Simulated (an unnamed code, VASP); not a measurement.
# B16O23 (V_O1): VASP beside the unnamed code, part 2 of 2

Aim: how closely do two programs agree when they are given the same cell, functional and k mesh? The cell is taken from a series of runs on this material, whose earlier steps may have relaxed, scaled, displaced or heated it; both programs get it as it stands.

VASP 6.6.1 and the unnamed code.

So far. Step 2 (VASP: single point, HSE06): The run ends at a pressure of -7.34 GPa, with forces up to 0.20 eV/Å.

## (3) the unnamed code: single point, HSE06

Level of this step: the unnamed code beside VASP: Kohn-Sham DFT, plane waves, HSE06 (unnamed code).

The unnamed code runs on its default PAW (the set named soft_2) files.

The same cell, functional and mesh now go to the unnamed code.

input.yaml reads:

```yaml
crystal:
  checkpoint: "../q0.relax.run"
  host: checkpoint
basis:
  ecutwfc: 420
  xc_grid: 2
hamiltonian:
  xc: hse06
kpoints:
  mp_grid: { grid: [1, 1, 1] }
scf:
  occupations: { method: fixed }
  max_iter: 80
output:
  forces: true
  charged_corrections:
    epsilon: [3.12, 2.97, 3.02]
    static_epsilon: [6.32, 6.24, 6.26]
    defect_position: [0.622402, 0.377588, 0.622412]
  eigenvalues: true
  eigenstates: { localisation: true }
  populations: true
checkpoint:
  read: "../q0.relax.run"
  write: "../q0.hyb.run"
  compress: false
  write_wavefunctions: false
  write_every: 100000
```

Started as:

```
dft run input.yaml --threads 4 --pin off --max-ram 9420MiB --backend cpu --events-out ev --progress --plain --runs-dir out
```

Numbers of over 12 decimals in the logs are rounded to 6 here.

What it wrote:

```text
Warning: checkpoint.read: hamiltonian.xc differs: saved pbesol, current hse06; the SCF iterates under this deck's functional from the saved state
crystal.checkpoint: the structure is that of <dir>, a `relax` run, at its step 5: its result, under pbesol at a charge of 0 e; 39 atoms read, 0 with a starting moment; this deck's functional is hse06; crystal.structure_sha256 for this input is
exact exchange: scf.exx.singularity resolves to wigner_seitz, which cuts the screened interaction at the faces of the exchange supercell's Wigner-Seitz cell, so that each pair interacts once, at the shortest of its separations (the periodic images that this leaves out come, for a point-like exchange hole, to about 0.205 eV on a filled level). The cut falls within the interaction's reach, and what an exchange supercel [...]
Engine: dft, aarch64-unknown-linux-gnu
Pseudopotentials: kind: paw
Pseudopotential: B, paw, valence charge 3, recommended cutoff 420 eV (normal), B.paw
Pseudopotential: O, paw, valence charge 6, recommended cutoff 420 eV (normal), O.paw
Functional definition: HSE06
  parameter a = 0.25
  parameter omega = 0.11/bohr
  exchange = pbe_x - a*pbe_x_sr(omega) + a*exact_x_sr(omega)
  correlation = pbe_c
davidson cushion auto → on  (no smearing: the cushion is to keep the highest requested band from converging to the state above it; pin scf.eigensolver.cushion to override)
Crystal: 39 atoms, lattice volume = 299.248 Å³
Basis set: ecut = 420 eV, 5865 PW (Γ), exchange–correlation on 90×120×128 points (8 copies of the dense FFT grid, shifted against one another)
Bands: 132, of which v1, the nominal top of the filled ones, is band 93 counted from 1 (92 counted from 0)
Symmetry: 1 space group operations
Space group: P1 (ITA 1), of the structure as read, at distance tolerance 6.7e-5 Å
k-points: 1
Non-local potential: B, projectors of the file, l = 0: 2, l = 1: 2, l = 2: 1
Non-local potential: O, projectors of the file, l = 0: 2, l = 1: 2, l = 2: 1
PAW form: soft (Blöchl's): semilocal exchange-correlation on the pseudo side does not see the compensation charge
PAW frozen core: B, regenerated for the run's functional, and the local potential with it (the file was generated under x = pbe(κ = 0.804, μ = 0.219515), c = pbe(β = 0.066725))
PAW frozen core: O, regenerated for the run's functional, and the local potential with it (the file was generated under x = pbe(κ = 0.804, μ = 0.219515), c = pbe(β = 0.066725))
PAW one-centre angular grid: B, 110 points (default); XC on 64 Gauss nodes
PAW one-centre angular grid: O, 110 points (default); XC on 96 Gauss nodes
Initial density: read from a saved state, or passed on in memory by an earlier SCF of this step, an earlier step, the calling program or the single point that the run made first
Initial wavefunctions: pseudopotential atomic-orbital guess
Functional: x = pbe(κ = 0.804, μ = 0.219515), c = pbe(β = 0.066725), warm-up for x = pbe(κ = 0.804, μ = 0.219515) + 0.25 (exact − pbe) at short range (hse, ω = 0.207870 Å⁻¹), c = pbe(β = 0.066725); HSE06 as pw.x's `hse` composes it (authors' and Libxc's form: `xc: wpbeh`)
iter 1 solved again at ethr=1.70e-4 eV; its pass at ethr=1.00e-1 eV (dr2=3.16e-1 eV) is discarded
SCF iter   1: F=—  HF=-15576.207264 eV  |F-HF|=—  |Δ(HF+E_count)|=         —  Δρ=1.27e-2  dr2=3.28e-1  ethr=1.70e-4  ⟨swp⟩=7.0  Hψ=934  notcnv=0
preconditioner: auto → none  [insulator: Δε(μ)=6.935 eV  Ē_g=19.108 eV  n_scr=86 (ndim 8)  ℏωp=29.3 eV  f_vac=0.051]
iter 2 solved again at ethr=1.48e-5 eV; its pass at ethr=1.70e-4 eV (dr2=2.76e-2 eV) is discarded
SCF iter   2: F=—  HF=-15576.113789 eV  |F-HF|=—  |Δ(HF+E_count)|=   9.35e-2  Δρ=3.89e-3  dr2=2.80e-2  ethr=1.48e-5  ⟨swp⟩=2.0  Hψ=663  notcnv=0
SCF iter   3: F=-15576.104032 eV  HF=-15576.104376 eV  |F-HF|=3.44e-4  |Δ(HF+E_count)|=   9.41e-3  Δρ=7.78e-4  dr2=1.37e-3  ethr=1.48e-5  ⟨swp⟩=3.0  Hψ=322  notcnv=0
SCF 1 stopped early in 3 iterations: F = -15576.104032 eV  dr2 = 1.37e-3
[...]
Functional: x = pbe(κ = 0.804, μ = 0.219515) + 0.25 (exact − pbe) at short range (hse, ω = 0.207870 Å⁻¹), c = pbe(β = 0.066725); HSE06 as pw.x's `hse` composes it (authors' and Libxc's form: `xc: wpbeh`)
Exchange kernel: α = 0.2500, screened, ω = 0.2079 Å⁻¹, Wigner–Seitz truncation, v(0) = 656.9213 eV·Å³, q-mesh 1×1×1, nearest image of the exchange supercell L = 6.20 Å, pair-density grid 30×40×45, without the augmentation charges, whose exchange is taken in its separable form (sized by the pseudopotential files, 40×40×60 at the most)
Frozen-core exchange: fock
SCF iter   1: F=—  HF=-15576.002239 eV  |F-HF|=—  |Δ(HF+E_count)|=         —  Δρ=9.50e-3  dr2=1.74e-1  ethr=7.35e-6  ⟨swp⟩=8.0  Hψ=686  notcnv=0
preconditioner: auto → none  [insulator: Δε(μ)=8.511 eV  Ē_g=21.801 eV  n_scr=86 (ndim 8)  ℏωp=29.3 eV  f_vac=0.055]
SCF iter   2: F=—  HF=-15575.941691 eV  |F-HF|=—  |Δ(HF+E_count)|=   6.05e-2  Δρ=4.33e-3  dr2=2.46e-2  ethr=7.35e-6  ⟨swp⟩=4.0  Hψ=455  notcnv=0
SCF iter   3: F=—  HF=-15575.995871 eV  |F-HF|=—  |Δ(HF+E_count)|=   5.42e-2  Δρ=1.50e-3  dr2=5.43e-3  ethr=7.35e-6  ⟨swp⟩=4.0  Hψ=412  notcnv=0
SCF iter   4: F=—  HF=-15575.994383 eV  |F-HF|=—  |Δ(HF+E_count)|=   1.49e-3  Δρ=5.40e-4  dr2=9.75e-4  ethr=2.81e-6  ⟨swp⟩=4.0  Hψ=376  notcnv=0
[...]
SCF 2 stopped early in 7 iterations: F = -15575.994559 eV  dr2 = 1.11e-6
  Residual-converged pass: ⟨swp⟩=3.0  Hψ=324  notcnv=0  max |occ|·‖R‖ = 5.1e-6 eV (tolerance 6.7e-6 eV)  dr2=1.10e-6  dr2_onsite=4.10e-8  max |Δocc| = 0.0e0
  greatest PAW one-centre occupation: 0.866 electrons in one spin orbital (limit 2), on the O atom at site 20 (counted from 0), in its partial waves of l = 0
hybrid outer 1: dexx = +6.554e-2 eV, tail = 5.51e-5 eV
Exchange kernel: α = 0.2500, screened, ω = 0.2079 Å⁻¹, Wigner–Seitz truncation, v(0) = 656.9213 eV·Å³, q-mesh 1×1×1, nearest image of the exchange supercell L = 6.20 Å, pair-density grid 30×40×45, without the augmentation charges, whose exchange is taken in its separable form (sized by the pseudopotential files, 40×40×60 at the most)
Frozen-core exchange: fock
SCF iter   1: F=—  HF=-15575.993844 eV  |F-HF|=—  |Δ(HF+E_count)|=         —  Δρ=4.86e-5  dr2=3.52e-6  ethr=1.48e-7  ⟨swp⟩=5.0  Hψ=394  notcnv=0
preconditioner: auto → none  [insulator: Δε(μ)=8.557 eV  Ē_g=21.771 eV  n_scr=86 (ndim 8)  ℏωp=29.3 eV  f_vac=0.061]
SCF iter   2: F=—  HF=-15575.993844 eV  |F-HF|=—  |Δ(HF+E_count)|=   7.91e-7  Δρ=1.28e-5  dr2=1.41e-7  ethr=1.71e-9  ⟨swp⟩=4.0  Hψ=371  notcnv=0
SCF iter   3: F=—  HF=-15575.993844 eV  |F-HF|=—  |Δ(HF+E_count)|=   6.18e-7  Δρ=3.58e-6  dr2=2.21e-8  ethr=4.63e-11  ⟨swp⟩=7.0  Hψ=489  notcnv=0
SCF iter   4: F=-15575.993844 eV  HF=-15575.993844 eV  |F-HF|=4.72e-9  |Δ(HF+E_count)|=   4.08e-9  Δρ=1.47e-6  dr2=5.46e-9  ethr=1.09e-11  ⟨swp⟩=4.0  Hψ=403  notcnv=0
SCF 3 converged in 4 iterations: F = -15575.993844 eV  dr2 = 5.46e-9
  Residual-converged pass: ⟨swp⟩=2.0  Hψ=252  notcnv=0  max |occ|·‖R‖ = 1.0e-6 eV (tolerance 2.0e-6 eV)  dr2=5.49e-9  dr2_onsite=3.13e-10  max |Δocc| = 0.0e0
hybrid outer 2: dexx = +6.286e-7 eV, tail = 1.97e-8 eV, Δε = 9.74e-4 eV (about 1.83e-5 eV left of the loop's levels), ΔF = 2.05e-3 eV/Å (tail 2.80e-4)
hybrid SCF converged: 2 outer / 11 inner (+3 warm-up), last move |dexx| = 6.29e-7 eV, tail = 1.97e-8 eV
Stability not checked: this state was not tested for a lower state beside it, because the functional holds exact exchange (a hybrid, or Hartree-Fock), whose exchange loop this test does not read (fock_operator; see scf.lower_state_search)
Free energy (F): -15575.993844 eV
Frozen-core exchange: fock
Harris-Foulkes:  -15575.993844 eV  (|F-HF|=4.72e-9)
Internal energy: -15575.993844 eV  (E = F + TS)
E sigma→0 (E₀):  -15575.993844 eV
Fermi energy:    5.315284 eV
--- Per-component energies (eV) ---
  E_band       = -799.836973
  E_kinetic    = 4882.794711
  E_local      = -9672.778489  (includes V_loc(G=0)·N_el)
  E_nonlocal   = 1258.655163
  E_hartree    = 3374.888788
  E_xc         = -1774.275913
  E_vxc        = -2208.530017  (∫ρ·V_xc dr)
  E_exx        = -542.515499  (= α·E_x^exact, valence–valence)
  E_paw        = -4805.154072  (= ΣΔE_a)
  E_vpaw       = -724.785825  (= ΣTr[D̂ρ^β])
  E_aug_tail   = 0.058902  (compensation charges beyond the density's cutoff)
  E_ewald      = -8296.853355
  E_core_change = -0.814081  (= ΣΔE_core)
  E_smearing   = -0.000000  (= −TS)
  E_closure    = 0.000000  (closes the sum)
  Σ components = -15575.993844   (vs F -15575.993844, Δ=0.00e0)
--- Forces (eV/Å), atoms counted from 1 ---
  atom   1  B     -0.00699546    -0.00961784    -0.00379531
  atom   2  B     -0.02049556    -0.00752376     0.00126091
  atom   3  B     -0.01847223    -0.00237952     0.00258413
  atom   4  B     -0.03106898    -0.03392366     0.04036626
  atom   5  B      0.01900759     0.00499856     0.00166619
  atom   6  B      0.03696238     0.04215366     0.01919566
  atom   7  B      0.00389751     0.00050049     0.00379002
  atom   8  B     -0.09212425     0.04978645     0.06611349
  atom   9  B     -0.03001388     0.04395538     0.01747069
  atom  10  B      0.08855483     0.05571912     0.06072060
  atom  11  B     -0.02607641     0.00097995     0.00177525
  atom  12  B     -0.00291439    -0.00207297     0.00669277
  atom  13  B      0.03679328    -0.03078018     0.03828264
  atom  14  B      0.01718568    -0.01072123     0.00471497
  atom  15  B      0.01607964     0.00347906    -0.00000579
  atom  16  B      0.00736744    -0.01098974    -0.00506869
  atom  17  O     -0.01167652    -0.13334809     0.06146150
  atom  18  O      0.00116907    -0.16744696     0.12444084
  atom  19  O      0.00254509    -0.15394612     0.13212901
  atom  20  O      0.00527239    -0.13168544     0.06624391
  atom  21  O      0.00621103     0.15277465     0.10606949
  atom  22  O     -0.01387774     0.10008960     0.12015690
  atom  23  O      0.00745960     0.10334032     0.11684294
  atom  24  O     -0.05042358     0.04810565    -0.07746203
[...]
atom  32  O     -0.05215326    -0.02752506    -0.04991514
  atom  33  O     -0.03346004    -0.01914219    -0.05019860
  atom  34  O     -0.01987598    -0.00691630    -0.11746713
  atom  35  O      0.02979334    -0.07351146    -0.09210933
  atom  36  O      0.06004597     0.03258688    -0.05901763
  atom  37  O      0.02507191     0.07064763    -0.00015888
  atom  38  O      0.04100696     0.03849850    -0.04562528
  atom  39  O      0.05064754     0.05042925    -0.07573400
  max |Σ_I F_I| component: 7.21e-5 eV/Å
--- Band table (eV) ---
  k-point 0: bands = [... 89 lower, 3.9013, 4.0071, 4.0510, 5.3153, 13.8721, 14.1573, 14.4450, 15.0856, ... 35 higher]
--- Löwdin populations: 39 sites ---
  site symbol       q [e]
     0      B      2.3352
     1      B      2.3373
     2      B      2.3392
     3      B      2.3329
     4      B      2.3408
     5      B      2.3344
     6      B      2.3394
     7      B      2.5912
     8      B      2.3344
     9      B      2.5912
    10      B      2.3408
    11      B      2.3394
    12      B      2.3329
    13      B      2.3373
    14      B      2.3392
    15      B      2.3351
    16      O      6.4479
    17      O      6.4507
    18      O      6.4540
    19      O      6.4478
    20      O      6.4496
    21      O      6.4472
    22      O      6.4471
    23      O      6.3463
[...]
31      O      6.3490
    32      O      6.3495
    33      O      6.3481
    34      O      6.3578
    35      O      6.3503
    36      O      6.3461
    37      O      6.3504
    38      O      6.3464
  spilling = 0.007309 (of n_electrons = 186.000000)
```

The job ended after 15 s (4 threads of Arm Neoverse V1, shared host; peak memory 0.7 GiB).

## (4) Differences

Known differences besides the potentials themselves: exact exchange at q = 0 is treated differently, which shows on coarse meshes; VASP keeps PBE cores, the unnamed code makes them for the functional; fixed occupations in the unnamed code, narrow Gaussian smearing in VASP; the cutoff is 420 eV in the unnamed code and 520 eV in VASP (PREC = Accurate, projectors in real space); VASP takes a coarser grid for exact exchange (PRECFOCK = Fast). Total energies have different zeros and are not compared.

Both answers:

| quantity | unnamed code | VASP | difference |
| --- | --- | --- | --- |
| gap on the k mesh (eV) | 8.557 | 8.596 | -0.039 |

Forces on 10 of the 39 atoms, those with the largest forces and the largest differences (eV/Å; atoms numbered as in POSCAR):

| atom | unnamed code x, y, z | VASP x, y, z |
| --- | --- | --- |
| B8 | -0.092, 0.050, 0.066 | -0.034, 0.019, 0.048 |
| B9 | -0.030, 0.044, 0.017 | -0.014, 0.012, 0.002 |
| B10 | 0.089, 0.056, 0.061 | 0.029, 0.024, 0.042 |
| O17 | -0.012, -0.133, 0.061 | -0.004, -0.130, 0.056 |
| O18 | 0.001, -0.167, 0.124 | 0.003, -0.157, 0.119 |
| O19 | 0.003, -0.154, 0.132 | 0.002, -0.144, 0.122 |
| O20 | 0.005, -0.132, 0.066 | -0.002, -0.127, 0.063 |
| O21 | 0.006, 0.153, 0.106 | 0.008, 0.147, 0.100 |
| O22 | -0.014, 0.100, 0.120 | -0.009, 0.098, 0.116 |
| O23 | 0.007, 0.103, 0.117 | 0.002, 0.105, 0.113 |

The forces differ by 16 meV/Å r.m.s., which is 30.4 % of the r.m.s. force of 0.052 eV/Å (both taken over all components). A gap on the mesh is an upper bound, since the band edges may lie between its points.

## (5) Outcome

| Property | Result |
| --- | --- |
| r.m.s. force difference (single point, HSE06) | 16 meV/Å |

What this shows: The r.m.s. force difference is 16 meV/Å (single point, HSE06), beyond the 12 meV/Å picked in this series as the mark of a large difference. What causes the difference of the single point, HSE06 pair stays open here. How closely two codes agree says nothing of how well the functional describes the real material.

[Lines on the potential files, build, host, timing and source positions are cut from VASP's logs without a mark.]

[Logs are printed without paths, hosts, clocks, repeated set-up lines and the standing remarks that a program may print on its own settings, such as how far it seeks lower states.]

[Hosts, paths, dates, database ids (printed as entryN), source tags and the programs' standing remarks are cut or masked in the printed files.]

[VASP runs that did not converge can be left out without a line of their own.]
